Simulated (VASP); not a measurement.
# BaF2 (Frankdicksonite): the relaxed cell at several levels of theory, part 2 of 2

Which functional gives which lattice for BaF2 (Frankdicksonite)? The starting structure is a measured crystal structure from the Crystallography Open Database. The first relaxation on each setting starts from this cell expanded by 3 % in volume.

VASP 6.6.1.

Results so far: PBEsol 19.66 Å³ an atom; LDA 18.82 Å³ an atom; PBE 20.67 Å³ an atom; PBEsol + D3(BJ) 19.27 Å³ an atom.

## (6) Relaxation with r2SCAN

Level of this step: r2SCAN; plane waves and PAW (Ba_sv, F) (VASP).

r2SCAN adds the kinetic-energy density, costs more than a GGA and is run with LASPH. This run starts from the cell of an earlier relaxation, which isn't shown; the restart sets up the plane waves anew.

Input file INCAR:

```
SYSTEM = BaF2
PREC = Accurate
ENCUT = 520
EDIFF = 1E-06
NELM = 100
ISMEAR = 0
SIGMA = 0.03
LREAL = .FALSE.
ALGO = Normal
METAGGA = R2SCAN
LASPH = .TRUE.
NBANDS = 18
LORBIT = 11
LWAVE = .FALSE.
LCHARG = .FALSE.
KPAR = 4
IBRION = 2
NSW = 50
ISIF = 3
EDIFFG = -0.006
```

Input file POSCAR:

```
BaF2
1.0
    0.0000000000      3.1141658031      3.1141658031
    3.1141658031      0.0000000000      3.1141658031
    3.1141658031      3.1141658031      0.0000000000
Ba F
1 2
Direct
    0.0000000000      0.0000000000      0.0000000000
    0.7500000000      0.7500000000      0.7500000000
    0.2500000000      0.2500000000      0.2500000000
```

Input file KPOINTS:

```
Automatic mesh
0
Gamma
6 6 6
0 0 0
```

Potentials, in the order of the species: Ba_sv and F (PBE family, release 64).

Started as:

```sh
> mpirun -np 4 vasp_std
```

The log of the run:

```text
[banner, memory and clock lines left out]
running    4 mpi-ranks, on    1 nodes
[...]
[... a notice as in an earlier step ...]

 LDA part: xc-table for (None), standard interpolation
 POSCAR, INCAR and KPOINTS ok, starting setup
[...]
entering main loop
       N       E                     dE             d eps       ncg     rms          rms(c)
DAV:   1     0.119004582377E+03    0.11900E+03   -0.13549E+04   576   0.128E+03
DAV:   2    -0.469001737838E+02   -0.16590E+03   -0.15999E+03   732   0.279E+02
DAV:   3    -0.541272282725E+02   -0.72271E+01   -0.72050E+01   730   0.608E+01
DAV:   4    -0.542088600821E+02   -0.81632E-01   -0.81583E-01   762   0.608E+00
[...]
DAV:  13    -0.450641028175E+02    0.56479E-04   -0.38615E-04   678   0.140E-01    0.170E-02
DAV:  14    -0.450641017254E+02    0.10921E-05   -0.86643E-06   618   0.239E-02    0.690E-03
DAV:  15    -0.450641011657E+02    0.55972E-06   -0.21850E-06   536   0.114E-02
   1 F= -.45064101E+02 E0= -.45064101E+02  d E =-.450641E+02
[...]
reached required accuracy - stopping structural energy minimisation
```

Run time: 42 s. Hardware: 4 MPI ranks of AMD EPYC 7R43, shared host; peak memory 0.73 GiB; 2.7 min of CPU time.

From OUTCAR (step 6):

```text
  Total       -0.0045268     -0.0045268     -0.0045268     -0.0000000      0.0000000      0.0000000
  in kB       -0.1200738     -0.1200738     -0.1200738     -0.0000000      0.0000000      0.0000000
  external PRESSURE =      -0.1200738 kB  Pullay stress =       0.0000000 kB

 POSITION                                       TOTAL-FORCE (eV/Angst)
 -----------------------------------------------------------------------------------
      0.00000      0.00000      0.00000        -0.000000     -0.000000     -0.000000
      4.67125      4.67125      4.67125        -0.000000     -0.000000     -0.000000
      1.55708      1.55708      1.55708         0.000000      0.000000      0.000000
 -----------------------------------------------------------------------------------
    total drift:                                0.000000      0.000000      0.000000

  FREE ENERGIE OF THE ION-ELECTRON SYSTEM (eV)
  ---------------------------------------------------
  free  energy   TOTEN  =       -45.0641011657 eV

  energy  without entropy=      -45.0641011657  energy(sigma->0) =      -45.06410117

[... 2 parts as in an earlier step ...]

[... 2 further parts left out ...]
[key lines of the parts left out:]
E-fermi :  -2.4517
```

With r2SCAN the relaxed cell holds 20.134 Å³ an atom, +1.37 % against the measured cell, with a = 6.228 Å. That is +2.41 % from PBEsol.

## (7) Relaxation with r2SCAN + rVV10

rVV10 adds a nonlocal correlation energy for dispersion. This run starts from the cell of an earlier relaxation, which isn't shown; the restart sets up the plane waves anew.

INCAR: that of step 6 with these lines changed.

```diff
@@ -10,2 +10,6 @@
 METAGGA = R2SCAN
+LUSE_VDW = .TRUE.
+IVDW_NL = 2
+BPARAM = 11.95
+CPARAM = 0.0093
 LASPH = .TRUE.
```

Input file POSCAR:

```
BaF2
1.0
    0.0000000000      3.1009719075      3.1009719075
    3.1009719075      0.0000000000      3.1009719075
    3.1009719075      3.1009719075      0.0000000000
Ba F
1 2
Direct
    0.0000000000      0.0000000000      0.0000000000
    0.7500000000      0.7500000000      0.7500000000
    0.2500000000      0.2500000000      0.2500000000
```

KPOINTS is that of step 6.

Started as:

```sh
> mpirun -np 4 vasp_std
```

The log of the run:

```text
[banner, memory and clock lines left out]
running    4 mpi-ranks, on    1 nodes
[...]
|                                                                             |
|               ----> ADVICE to this user running VASP <----                  |
|                                                                             |
|     You have switched on vdW-DFT.                                           |
|     This routine was written and supplied by Jiri Klimes. We recommend      |
|     that you carefully read and cite the following publications:            |
|       J. Klimes, D.R. Bowler, A. Michelides                                 |
|          J. Phys.: Cond Matt. 22 022201 (2010)                              |
|       J. Klimes, D.R. Bowler, A. Michelides                                 |
|          Phys. Rev. B. 83, 195131 (2011)                                    |
|     and references therein.                                                 |
|                                                                             |

[...]
DAV:  13    -0.443117732379E+02    0.71690E-04   -0.43252E-04   618   0.150E-01    0.196E-02
Total rVV10 correction in eV:      0.7484055    24.4280730
Total rVV10 correction in eV:      0.7484055    24.4280730
Total rVV10 correction in eV:      0.7484055    24.4280730
Total rVV10 correction in eV:      0.7484055    24.4280730
DAV:  14    -0.443117725719E+02    0.66601E-06   -0.12809E-05   666   0.268E-02    0.608E-03
Total rVV10 correction in eV:      0.7484032    24.4280730
Total rVV10 correction in eV:      0.7484032    24.4280730
Total rVV10 correction in eV:      0.7484032    24.4280730
Total rVV10 correction in eV:      0.7484032    24.4280730
DAV:  15    -0.443117723030E+02    0.26889E-06   -0.82080E-07   386   0.777E-03
Total rVV10 correction in eV:      0.7484255    24.4280730
Total rVV10 correction in eV:      0.7484255    24.4280730
Total rVV10 correction in eV:      0.7484255    24.4280730
Total rVV10 correction in eV:      0.7484255    24.4280730
Total rVV10 correction in eV:      0.7484159    24.4280730
Total rVV10 correction in eV:      0.7484159    24.4280730
Total rVV10 correction in eV:      0.7484159    24.4280730
Total rVV10 correction in eV:      0.7484159    24.4280730
   1 F= -.44311772E+02 E0= -.44311772E+02  d E =-.443118E+02
[...]
reached required accuracy - stopping structural energy minimisation
```

Elapsed: 99 s, on 4 MPI ranks; peak memory 1.4 GiB.

Parts of OUTCAR (step 7):

```text
  Total       -0.0005750     -0.0005750     -0.0005750     -0.0000000     -0.0000000      0.0000000
  in kB       -0.0154479     -0.0154479     -0.0154479     -0.0000000     -0.0000000      0.0000000
  external PRESSURE =      -0.0154479 kB  Pullay stress =       0.0000000 kB

 POSITION                                       TOTAL-FORCE (eV/Angst)
 -----------------------------------------------------------------------------------
      0.00000      0.00000      0.00000         0.000000     -0.000000      0.000000
      4.65146      4.65146      4.65146         0.000000      0.000000      0.000000
      1.55049      1.55049      1.55049        -0.000000     -0.000000     -0.000000
 -----------------------------------------------------------------------------------
    total drift:                                0.000000      0.000000      0.000000

  FREE ENERGIE OF THE ION-ELECTRON SYSTEM (eV)
  ---------------------------------------------------
  free  energy   TOTEN  =       -44.3117723030 eV

  energy  without entropy=      -44.3117723030  energy(sigma->0) =      -44.31177230

[... 2 parts as in an earlier step ...]

[... 2 further parts left out ...]
[key lines of the parts left out:]
E-fermi :  -2.4870
```

With r2SCAN + rVV10 the relaxed cell holds 19.879 Å³ an atom, +0.09 % against the measured cell, with a = 6.202 Å. That is +1.12 % from PBEsol.

## (8) Relaxation with vdW-DF-cx

vdW-DF-cx takes its exchange from the same plasmon model as its correlation. This run starts from the cell of an earlier relaxation, which isn't shown; the restart sets up the plane waves anew.

INCAR: that of step 7 with these lines changed.

```diff
@@ -9,7 +9,5 @@
 ALGO = Normal
-METAGGA = R2SCAN
+GGA = CX
+AGGAC = 0
 LUSE_VDW = .TRUE.
-IVDW_NL = 2
-BPARAM = 11.95
-CPARAM = 0.0093
 LASPH = .TRUE.
```

Input file POSCAR:

```
BaF2
1.0
    0.0000000000      3.1066131665      3.1066131665
    3.1066131665      0.0000000000      3.1066131665
    3.1066131665      3.1066131665      0.0000000000
Ba F
1 2
Direct
    0.0000000000      0.0000000000      0.0000000000
    0.7500000000      0.7500000000      0.7500000000
    0.2500000000      0.2500000000      0.2500000000
```

KPOINTS is that of step 7.

Started as:

```sh
> mpirun -np 4 vasp_std
```

The log of the run:

```text
[banner, memory and clock lines left out]
running    4 mpi-ranks, on    1 nodes
[...]
[... a notice as in an earlier step ...]

 [... a notice as in an earlier step ...]

 LDA part: xc-table for (Slater+PW92), standard interpolation
 POSCAR, INCAR and KPOINTS ok, starting setup
[...]
entering main loop
       N       E                     dE             d eps       ncg     rms          rms(c)
DAV:   1     0.152546885622E+03    0.15255E+03   -0.13086E+04   576   0.124E+03
DAV:   2    -0.554403916239E+01   -0.15809E+03   -0.15258E+03   710   0.269E+02
DAV:   3    -0.127412126203E+02   -0.71972E+01   -0.71752E+01   746   0.593E+01
DAV:   4    -0.128695787081E+02   -0.12837E+00   -0.12831E+00   712   0.705E+00
[...]
DAV:  11    -0.112428015103E+02   -0.56841E-05   -0.11412E-04   710   0.868E-02    0.188E-02
DAV:  12    -0.112428669223E+02   -0.65412E-04   -0.10948E-04   592   0.840E-02    0.575E-03
DAV:  13    -0.112428667273E+02    0.19507E-06   -0.12510E-06   660   0.826E-03
   1 F= -.11242867E+02 E0= -.11242867E+02  d E =-.112429E+02
[...]
reached required accuracy - stopping structural energy minimisation
```

It took 62 s on 4 MPI ranks; peak memory 1.7 GiB; 3.6 min of CPU time.

Parts of OUTCAR (step 8):

```text
  Total       -0.0123992     -0.0123992     -0.0123992      0.0000000      0.0000000      0.0000000
  in kB       -0.3312925     -0.3312925     -0.3312925      0.0000000      0.0000000      0.0000000
  external PRESSURE =      -0.3312925 kB  Pullay stress =       0.0000000 kB

 POSITION                                       TOTAL-FORCE (eV/Angst)
 -----------------------------------------------------------------------------------
      0.00000      0.00000      0.00000         0.000000     -0.000000     -0.000000
      4.65992      4.65992      4.65992         0.000000      0.000000      0.000000
      1.55331      1.55331      1.55331        -0.000000     -0.000000     -0.000000
 -----------------------------------------------------------------------------------
    total drift:                                0.000000      0.000000      0.000000

  FREE ENERGIE OF THE ION-ELECTRON SYSTEM (eV)
  ---------------------------------------------------
  free  energy   TOTEN  =       -11.2428667273 eV

  energy  without entropy=      -11.2428667273  energy(sigma->0) =      -11.24286673

[... 2 parts as in an earlier step ...]

[... 2 further parts left out ...]
[key lines of the parts left out:]
E-fermi :  -1.9606
```

With vdW-DF-cx the relaxed cell holds 19.988 Å³ an atom, +0.64 % against the measured cell, with a = 6.213 Å. That is +1.67 % from PBEsol.

## (9) Relaxation with RPBE

RPBE by itself binds more weakly than PBE and expands cells. This run starts from the cell of an earlier relaxation, which isn't shown; the restart sets up the plane waves anew.

INCAR: that of step 8 with these lines changed.

```diff
@@ -9,6 +9,3 @@
 ALGO = Normal
-GGA = CX
-AGGAC = 0
-LUSE_VDW = .TRUE.
-LASPH = .TRUE.
+GGA = RP
 NBANDS = 18
```

Input file POSCAR:

```
BaF2
1.0
    0.0000000000      3.1936720348      3.1936720348
    3.1936720348      0.0000000000      3.1936720348
    3.1936720348      3.1936720348      0.0000000000
Ba F
1 2
Direct
    0.0000000000      0.0000000000      0.0000000000
    0.7500000000      0.7500000000      0.7500000000
    0.2500000000      0.2500000000      0.2500000000
```

KPOINTS is that of step 8.

Started as:

```sh
> mpirun -np 4 vasp_std
```

The log of the run:

```text
[... set-up lines as in an earlier step ...]
 entering main loop
       N       E                     dE             d eps       ncg     rms          rms(c)
DAV:   1     0.157627953117E+03    0.15763E+03   -0.13099E+04   584   0.124E+03
DAV:   2    -0.104452659929E+02   -0.16807E+03   -0.16262E+03   732   0.268E+02
DAV:   3    -0.180554576624E+02   -0.76102E+01   -0.75903E+01   714   0.612E+01
DAV:   4    -0.181948282378E+02   -0.13937E+00   -0.13929E+00   800   0.726E+00
[...]
DAV:  11    -0.164020634742E+02   -0.99303E-05   -0.18144E-04   772   0.112E-01    0.172E-02
DAV:  12    -0.164020761727E+02   -0.12698E-04   -0.70794E-05   590   0.849E-02    0.504E-03
DAV:  13    -0.164020761632E+02    0.94176E-08   -0.29190E-06   572   0.128E-02
   1 F= -.16402076E+02 E0= -.16402076E+02  d E =-.164021E+02
[...]
N       E                     dE             d eps       ncg     rms          rms(c)
DAV:   1    -0.164031174267E+02   -0.10413E-02   -0.20282E-02   584   0.117E+00    0.248E-01
DAV:   2    -0.164022124139E+02    0.90501E-03   -0.46336E-03   608   0.473E-01    0.423E-02
DAV:   3    -0.164021469925E+02    0.65421E-04   -0.14173E-04   634   0.953E-02    0.238E-02
DAV:   4    -0.164021276041E+02    0.19388E-04   -0.84600E-05   796   0.550E-02    0.663E-03
DAV:   5    -0.164021271453E+02    0.45878E-06   -0.13930E-06   576   0.966E-03
   2 F= -.16402127E+02 E0= -.16402127E+02  d E =-.509821E-04
 trial-energy change:   -0.000051  1 .order   -0.000054   -0.000089   -0.000019
 step:   1.2729(harm=  1.2729)  dis= 0.00000  next Energy=   -16.402133 (dE=-0.569E-04)
 reached required accuracy - stopping structural energy minimisation
```

Run time: 13 s. Hardware: 4 MPI ranks; peak memory 0.71 GiB; 44 s of CPU time.

OUTCAR, selected parts (step 9):

```text
  Total        0.0092311      0.0092311      0.0092311      0.0000000     -0.0000000      0.0000000
  in kB        0.2265484      0.2265484      0.2265484      0.0000000     -0.0000000      0.0000000
  external PRESSURE =       0.2265484 kB  Pullay stress =       0.0000000 kB

 POSITION                                       TOTAL-FORCE (eV/Angst)
 -----------------------------------------------------------------------------------
     -0.00000      3.19588      3.19588        -0.000000      0.000000      0.000000
      4.79383      4.79383      4.79383        -0.000000     -0.000000     -0.000000
      1.59794      1.59794      1.59794         0.000000      0.000000     -0.000000
 -----------------------------------------------------------------------------------
    total drift:                                0.000000      0.000000      0.000000

  FREE ENERGIE OF THE ION-ELECTRON SYSTEM (eV)
  ---------------------------------------------------
  free  energy   TOTEN  =       -16.4021271453 eV

  energy  without entropy=      -16.4021271453  energy(sigma->0) =      -16.40212715

[... 2 parts as in an earlier step ...]

[... 2 further parts left out ...]
[key lines of the parts left out:]
E-fermi :  -2.0194
```

With RPBE the relaxed cell holds 21.761 Å³ an atom, +9.56 % against the measured cell, with a = 6.392 Å. That is +10.69 % from PBEsol.

## (10) The runs compared

```
          level  volume (Å³/atom)  against the measured cell (%)   a (Å)  pressure left (GPa)  core minutes
         PBEsol             19.66                          -1.02   6.179                -0.04          1.84
            LDA            18.819                          -5.25  6.0897                  0.0          1.57
            PBE            20.671                           4.08  6.2832                -0.03          1.01
PBEsol + D3(BJ)            19.268                          -2.99  6.1377                -0.03          1.84
         r2SCAN            20.134                           1.37  6.2283                -0.01          8.53
 r2SCAN + rVV10            19.879                           0.09  6.2019                  0.0          21.9
      vdW-DF-cx            19.988                           0.64  6.2132                -0.03          14.1
           RPBE            21.761                           9.56  6.3918                 0.02          1.96
```

Core minutes are wall time times ranks, summed over the relaxations behind a row (those for a bulk modulus apart), on shared hosts.

## (11) Results

```yaml
volume_pbesol: 19.66 Å³/atom
volume_lda: 18.82 Å³/atom
volume_pbe: 20.67 Å³/atom
volume_pbesol_d3_bj: 19.27 Å³/atom
volume_r2scan: 20.13 Å³/atom
volume_r2scan_rvv10: 19.88 Å³/atom
volume_vdw_df_cx: 19.99 Å³/atom
volume_rpbe: 21.76 Å³/atom
```

What this shows: Across 8 levels the volume of BaF2 (Frankdicksonite) spans 15.6 %, from 18.82 Å³ an atom (LDA) to 21.76 Å³ (RPBE). Against the measured volume of the starting structure, r2SCAN + rVV10 comes nearest (+0.1 %) and RPBE lies farthest (+9.6 %). The measured cell holds zero-point expansion and, unless it was taken cold, thermal expansion, which the runs lack, so small differences decide nothing. Adding D3(BJ) to PBEsol changes the volume by -2.0 %. Adding rVV10 to r2SCAN changes the volume by -1.3 %. LASPH is on in some of these runs and off in others, which adds a little to the differences. All runs keep the symmetry of the start, so they can't find a distortion of lower symmetry. Further runs on this material are not shown.

[Lines on the potential files, build, host, timing and source positions are cut from VASP's logs without a mark.]

[Logs are printed without paths, hosts, clocks, repeated set-up lines and the standing remarks that a program may print on its own settings, such as how far it seeks lower states.]

[Hosts, paths, dates, database ids (printed as entryN), source tags and the programs' standing remarks are cut or masked in the printed files.]
